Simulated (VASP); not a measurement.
# CuPt (R-3m) in VASP: notebook, part 2 of 2

VASP 6.6.1. The steps go on from the part before.

## (4) Relaxation of shape and atoms at fixed volume, PBEsol (volume scaled by 0.97)

INCAR

```
SYSTEM = CuPt
ALGO = Fast ; EDIFF = 1E-6
EDIFFG = -0.01 ; ENCUT = 600
GGA = PS ; IBRION = 2
ISIF = 4 ; ISMEAR = 0
LASPH = .TRUE. ; LCHARG = .FALSE.
LREAL = .FALSE. ; LWAVE = .FALSE.
NELM = 80 ; NSW = 50
PREC = Accurate ; SIGMA = 0.1
```

KPOINTS

```
k-points
0
G
  18 18 18
  0 0 0
```

POSCAR

```
CuPt
1.0
    1.3371512955      0.7720046604      4.1982501133
   -1.3371512955      0.7720046604      4.1982501133
    0.0000000000     -1.5440093208      4.1982501133
Cu Pt
1 1
Direct
    0.0000000000      0.0000000000      0.0000000000
    0.5000000000      0.5000000000      0.5000000000
```

Potentials or basis: VASP PAW PBE potentials, release 64 (Cu, Pt).

Command:

```console
cat potpaw_PBE.64/Cu/POTCAR potpaw_PBE.64/Pt/POTCAR > POTCAR
mpirun -np 1 vasp_std > vasp.out
```

OUTCAR:

```text
SYSTEM = CuPt
   EDIFF = 1E-6
   EDIFFG = -0.01
   ENCUT = 600
   GGA = PS
   IBRION = 2
   ISIF = 4
   ISMEAR = 0
   LASPH = .TRUE.
   LREAL = .FALSE.
   NELM = 80
   NSW = 50
   PREC = Accurate

 ion  position               nearest neighbor table
   1  0.000  0.000  0.000-   2 2.61   2 2.61   2 2.61   2 2.61   2 2.61   2 2.61
   2  0.500  0.500  0.500-   1 2.61   1 2.61   1 2.61   1 2.61   1 2.61   1 2.61

  LATTYP: Found a trigonal (rhomboedric) cell.
 ALAT       =     4.4731721179
 COS(alpha) =     0.8212854647

  Lattice vectors:

 A1 = (   1.3371512955,   0.7720046604,   4.1982501133)
 A2 = (  -1.3371512955,   0.7720046604,   4.1982501133)
 A3 = (   0.0000000000,  -1.5440093208,   4.1982501133)

Analysis of symmetry for initial positions (statically):
=====================================================================
 Subroutine PRICEL returns:
 Original cell was already a primitive cell.

 Routine SETGRP: Setting up the symmetry group for a
 trigonal (rhombohedral) supercell.

 Subroutine GETGRP returns: Found 12 space group operations
 (whereof 12 operations were pure point group operations)
 out of a pool of 12 trial point group operations.

The static configuration has the point symmetry D_3d.

Analysis of symmetry for dynamics (positions and initial velocities):
=====================================================================
 Subroutine PRICEL returns:
 Original cell was already a primitive cell.

 Routine SETGRP: Setting up the symmetry group for a
 trigonal (rhombohedral) supercell.

 Subroutine GETGRP returns: Found 12 space group operations
 (whereof 12 operations were pure point group operations)
 out of a pool of 12 trial point group operations.

The dynamic configuration has the point symmetry D_3d.

 Subroutine INISYM returns: Found 12 space group operations
 (whereof 12 operations are pure point group operations),
 and found     1 'primitive' translations

----------------------------------------------------------------------------------------

                                     Primitive cell

  volume of cell :      26.0028

  direct lattice vectors                    reciprocal lattice vectors
     1.337151296  0.772004660  4.198250113     0.373929264  0.215888161  0.079398160
    -1.337151296  0.772004660  4.198250113    -0.373929264  0.215888161  0.079398160
     0.000000000 -1.544009321  4.198250113     0.000000000 -0.431776323  0.079398160

  length of vectors
     4.473172118  4.473172118  4.473172118     0.439015786  0.439015786  0.439015786

  position of ions in fractional coordinates (direct lattice)
     0.000000000  0.000000000  0.000000000
     0.500000000  0.500000000  0.500000000

  ion indices of the primitive-cell ions
   primitive index   ion index
                 1           1
                 2           2

----------------------------------------------------------------------------------------
[... 115 lines left out ...]
  ---------------------------------------------------
  ext. energy  EPLUGINS =         0.00000000
  ---------------------------------------------------
  free energy    TOTEN  =       -11.56490380 eV

  energy without entropy =      -11.55788872  energy(sigma->0) =      -11.56139626

------------------------ aborting loop because EDIFF is reached ----------------------------------------

  FORCE on cell =-STRESS in cart. coord.  units (eV):
  Direction    XX          YY          ZZ          XY          YZ          ZX
  --------------------------------------------------------------------------------------
  -------------------------------------------------------------------------------------
  Total        1.3091683      1.3091683      1.2641404      0.0000000     -0.0000000      0.0000000
  in kB       80.6651650     80.6651650     77.8907474      0.0000000     -0.0000000      0.0000000
  external PRESSURE =      79.7403591 kB  Pullay stress =       0.0000000 kB

 VOLUME and BASIS-vectors are now :
 -----------------------------------------------------------------------------
  energy-cutoff  :      600.00
  volume of cell :       26.00
      direct lattice vectors                 reciprocal lattice vectors
     1.337151296  0.772004660  4.198250113     0.373929264  0.215888161  0.079398160
    -1.337151296  0.772004660  4.198250113    -0.373929264  0.215888161  0.079398160
     0.000000000 -1.544009321  4.198250113     0.000000000 -0.431776323  0.079398160

 POSITION                                       TOTAL-FORCE (eV/Angst)
 -----------------------------------------------------------------------------------
      0.00000      0.00000      0.00000         0.000000     -0.000000     -0.000000
      0.00000      0.00000      6.29738         0.000000      0.000000      0.000000
 -----------------------------------------------------------------------------------
    total drift:                                0.000000      0.000000      0.000000

  FREE ENERGIE OF THE ION-ELECTRON SYSTEM (eV)
  ---------------------------------------------------
  free  energy   TOTEN  =       -11.5649037952 eV

  energy  without entropy=      -11.5578887239  energy(sigma->0) =      -11.56139626

--------------------------------------- Ionic step        2  -------------------------------------------

 number of electron      21.0000005 magnetization

 Free energy of the ion-electron system (eV)
  ---------------------------------------------------
  ext. energy  EPLUGINS =         0.00000000
  ---------------------------------------------------
  free energy    TOTEN  =       -11.56492167 eV

  energy without entropy =      -11.55794262  energy(sigma->0) =      -11.56143215

 E-fermi :   9.9007     XC(G=0): -13.4823

 val. band max:        9.8982867965   @ k =  -0.2222  -0.2222   0.1667
 cond. band min:       9.9007972143   @ k =   0.5000   0.2222   0.1111
 fundamental gap:      0.0025104178
 Fermi energy:         9.9007311973

 k-point     1 :       0.0000    0.0000    0.0000
  band No.  band energies     occupation
      1      -0.2897      2.00000
      2       3.2486      2.00000
      3       5.9387      2.00000
      4       5.9387      2.00000
      5       6.9419      2.00000
      6       6.9419      2.00000
      7       7.1084      2.00000
      8       8.0458      2.00000
      9       8.0458      2.00000
     10       9.5520      2.00000
     11       9.5520      2.00000
     12       9.5631      2.00000
     13      16.0214      0.00000
     14      25.2370      0.00000
[... 377 lines left out ...]
      1       1.8342      2.00000
      2       4.3467      2.00000
      3       5.3820      2.00000
      4       5.6064      2.00000
      5       6.9831      2.00000
      6       6.9962      2.00000
      7       7.3128      2.00000
      8       7.5579      2.00000
      9       7.8946      2.00000
     10       8.6070      2.00000
     11       9.0604      2.00000
     12      14.1413      0.00000
     13      16.8034      0.00000
     14      21.1462      0.00000

 [... further k-points ...]

------------------------ aborting loop because EDIFF is reached ----------------------------------------

  FORCE on cell =-STRESS in cart. coord.  units (eV):
  Direction    XX          YY          ZZ          XY          YZ          ZX
  --------------------------------------------------------------------------------------
  -------------------------------------------------------------------------------------
  Total        1.2170721      1.2170721      1.2065240      0.0000000      0.0000000      0.0000000
  in kB       74.9906022     74.9906022     74.3406769      0.0000000      0.0000000      0.0000000
  external PRESSURE =      74.7739605 kB  Pullay stress =       0.0000000 kB

 VOLUME and BASIS-vectors are now :
 -----------------------------------------------------------------------------
  energy-cutoff  :      600.00
  volume of cell :       26.00
      direct lattice vectors                 reciprocal lattice vectors
     1.337635578  0.772284261  4.195210762     0.373793885  0.215810000  0.079455682
    -1.337635578  0.772284261  4.195210762    -0.373793885  0.215810000  0.079455682
     0.000000000 -1.544568522  4.195210762     0.000000000 -0.431620001  0.079455682

 POSITION                                       TOTAL-FORCE (eV/Angst)
 -----------------------------------------------------------------------------------
      0.00000      1.54457      8.39042         0.000000      0.000000      0.000000
      0.00000      0.00000      6.29282         0.000000     -0.000000     -0.000000
 -----------------------------------------------------------------------------------
    total drift:                               -0.000000      0.000000      0.000000

  FREE ENERGIE OF THE ION-ELECTRON SYSTEM (eV)
  ---------------------------------------------------
  free  energy   TOTEN  =       -11.5649216704 eV

  energy  without entropy=      -11.5579426220  energy(sigma->0) =      -11.56143215

 reached required accuracy - stopping structural energy minimisation
```

OSZICAR:

```text
N       E                     dE             d eps       ncg     rms          rms(c)
DAV:   1     0.133977326721E+03    0.13398E+03   -0.11560E+04 16880   0.238E+03
DAV:   2    -0.609540897729E+01   -0.14007E+03   -0.13327E+03 16822   0.369E+02
DAV:   3    -0.129237618043E+02   -0.68284E+01   -0.65690E+01 20186   0.902E+01
[... 19 lines left out ...]
RMM:   2    -0.115649794261E+02    0.64102E-04   -0.16495E-04 16873   0.221E-01    0.580E-02
RMM:   3    -0.115649408484E+02    0.38578E-04   -0.13402E-04 16344   0.235E-01    0.339E-02
RMM:   4    -0.115649210724E+02    0.19776E-04   -0.39955E-05 16854   0.979E-02    0.979E-03
RMM:   5    -0.115649214081E+02   -0.33567E-06   -0.12058E-05 15444   0.428E-02    0.388E-03
RMM:   6    -0.115649216704E+02   -0.26232E-06   -0.32112E-06 12459   0.309E-02
   2 F= -.11564922E+02 E0= -.11561432E+02  d E =-.178752E-04
```

CONTCAR:

```text
CuPt
   1.00000000000000
     1.3376355783339200    0.7722842612242621    4.1952107616989167
    -1.3376355783339200    0.7722842612242621    4.1952107616989167
     0.0000000000000000   -1.5445685224485242    4.1952107616989167
  Cu              Pt
     1     1
Direct
     1.0000000000000000    1.0000000000000000    0.0000000000000000
     0.5000000000000000    0.5000000000000000    0.5000000000000000

  0.00000000E+00  0.00000000E+00  0.00000000E+00
  0.00000000E+00  0.00000000E+00  0.00000000E+00
```

Wall time 6.8 min (1 thread of Intel Xeon 6975P-C (Granite Rapids), shared host); peak memory 0.49 GiB.

What came out:

| Property | Result |
| --- | --- |
| Free energy | -11.5649 eV |
| Energy gained by relaxing | 0.0 meV/atom |
| Ionic steps | 2 |
| Pressure after relaxing | 7.5 GPa |

Final structure:
```
Cu Pt
1.0
     1.33764    0.77228    4.19521
    -1.33764    0.77228    4.19521
     0.00000   -1.54457    4.19521
Cu Pt
1 1
Direct
  0.00000 0.00000 0.00000
  0.50000 0.50000 0.50000
```

Caveat: the PAW data sets were made with another functional, which shifts forces and pressure a little; spin-orbit coupling is left out, which moves the levels of the heavy elements.

## (5) The runs side by side

| cell | gap on the mesh (eV) | pressure (GPa) |
| --- | --- | --- |
| relaxed from a = 4.674 Å, angles 34.7°, 2 atoms | none | -16.8 |
| relaxed from a = 4.423 Å, angles 34.8°, 2 atoms | none | 16.8 |
| relaxed from a = 4.473 Å, angles 34.8°, 2 atoms | none | 7.5 |

Alike in all rows: task relaxation of shape and atoms at fixed volume; level PBEsol; potentials or basis VASP PAW PBE potentials, release 64 (Cu, Pt); no spin polarisation; k mesh 18 × 18 × 18; cutoff (eV) 600; smearing gaussian 0.1 eV.

Caveats: the PAW data sets were made with another functional, which shifts forces and pressure a little; spin-orbit coupling is left out, which moves the levels of the heavy elements.

Absolute energies hang on the potentials; compare differences alone.
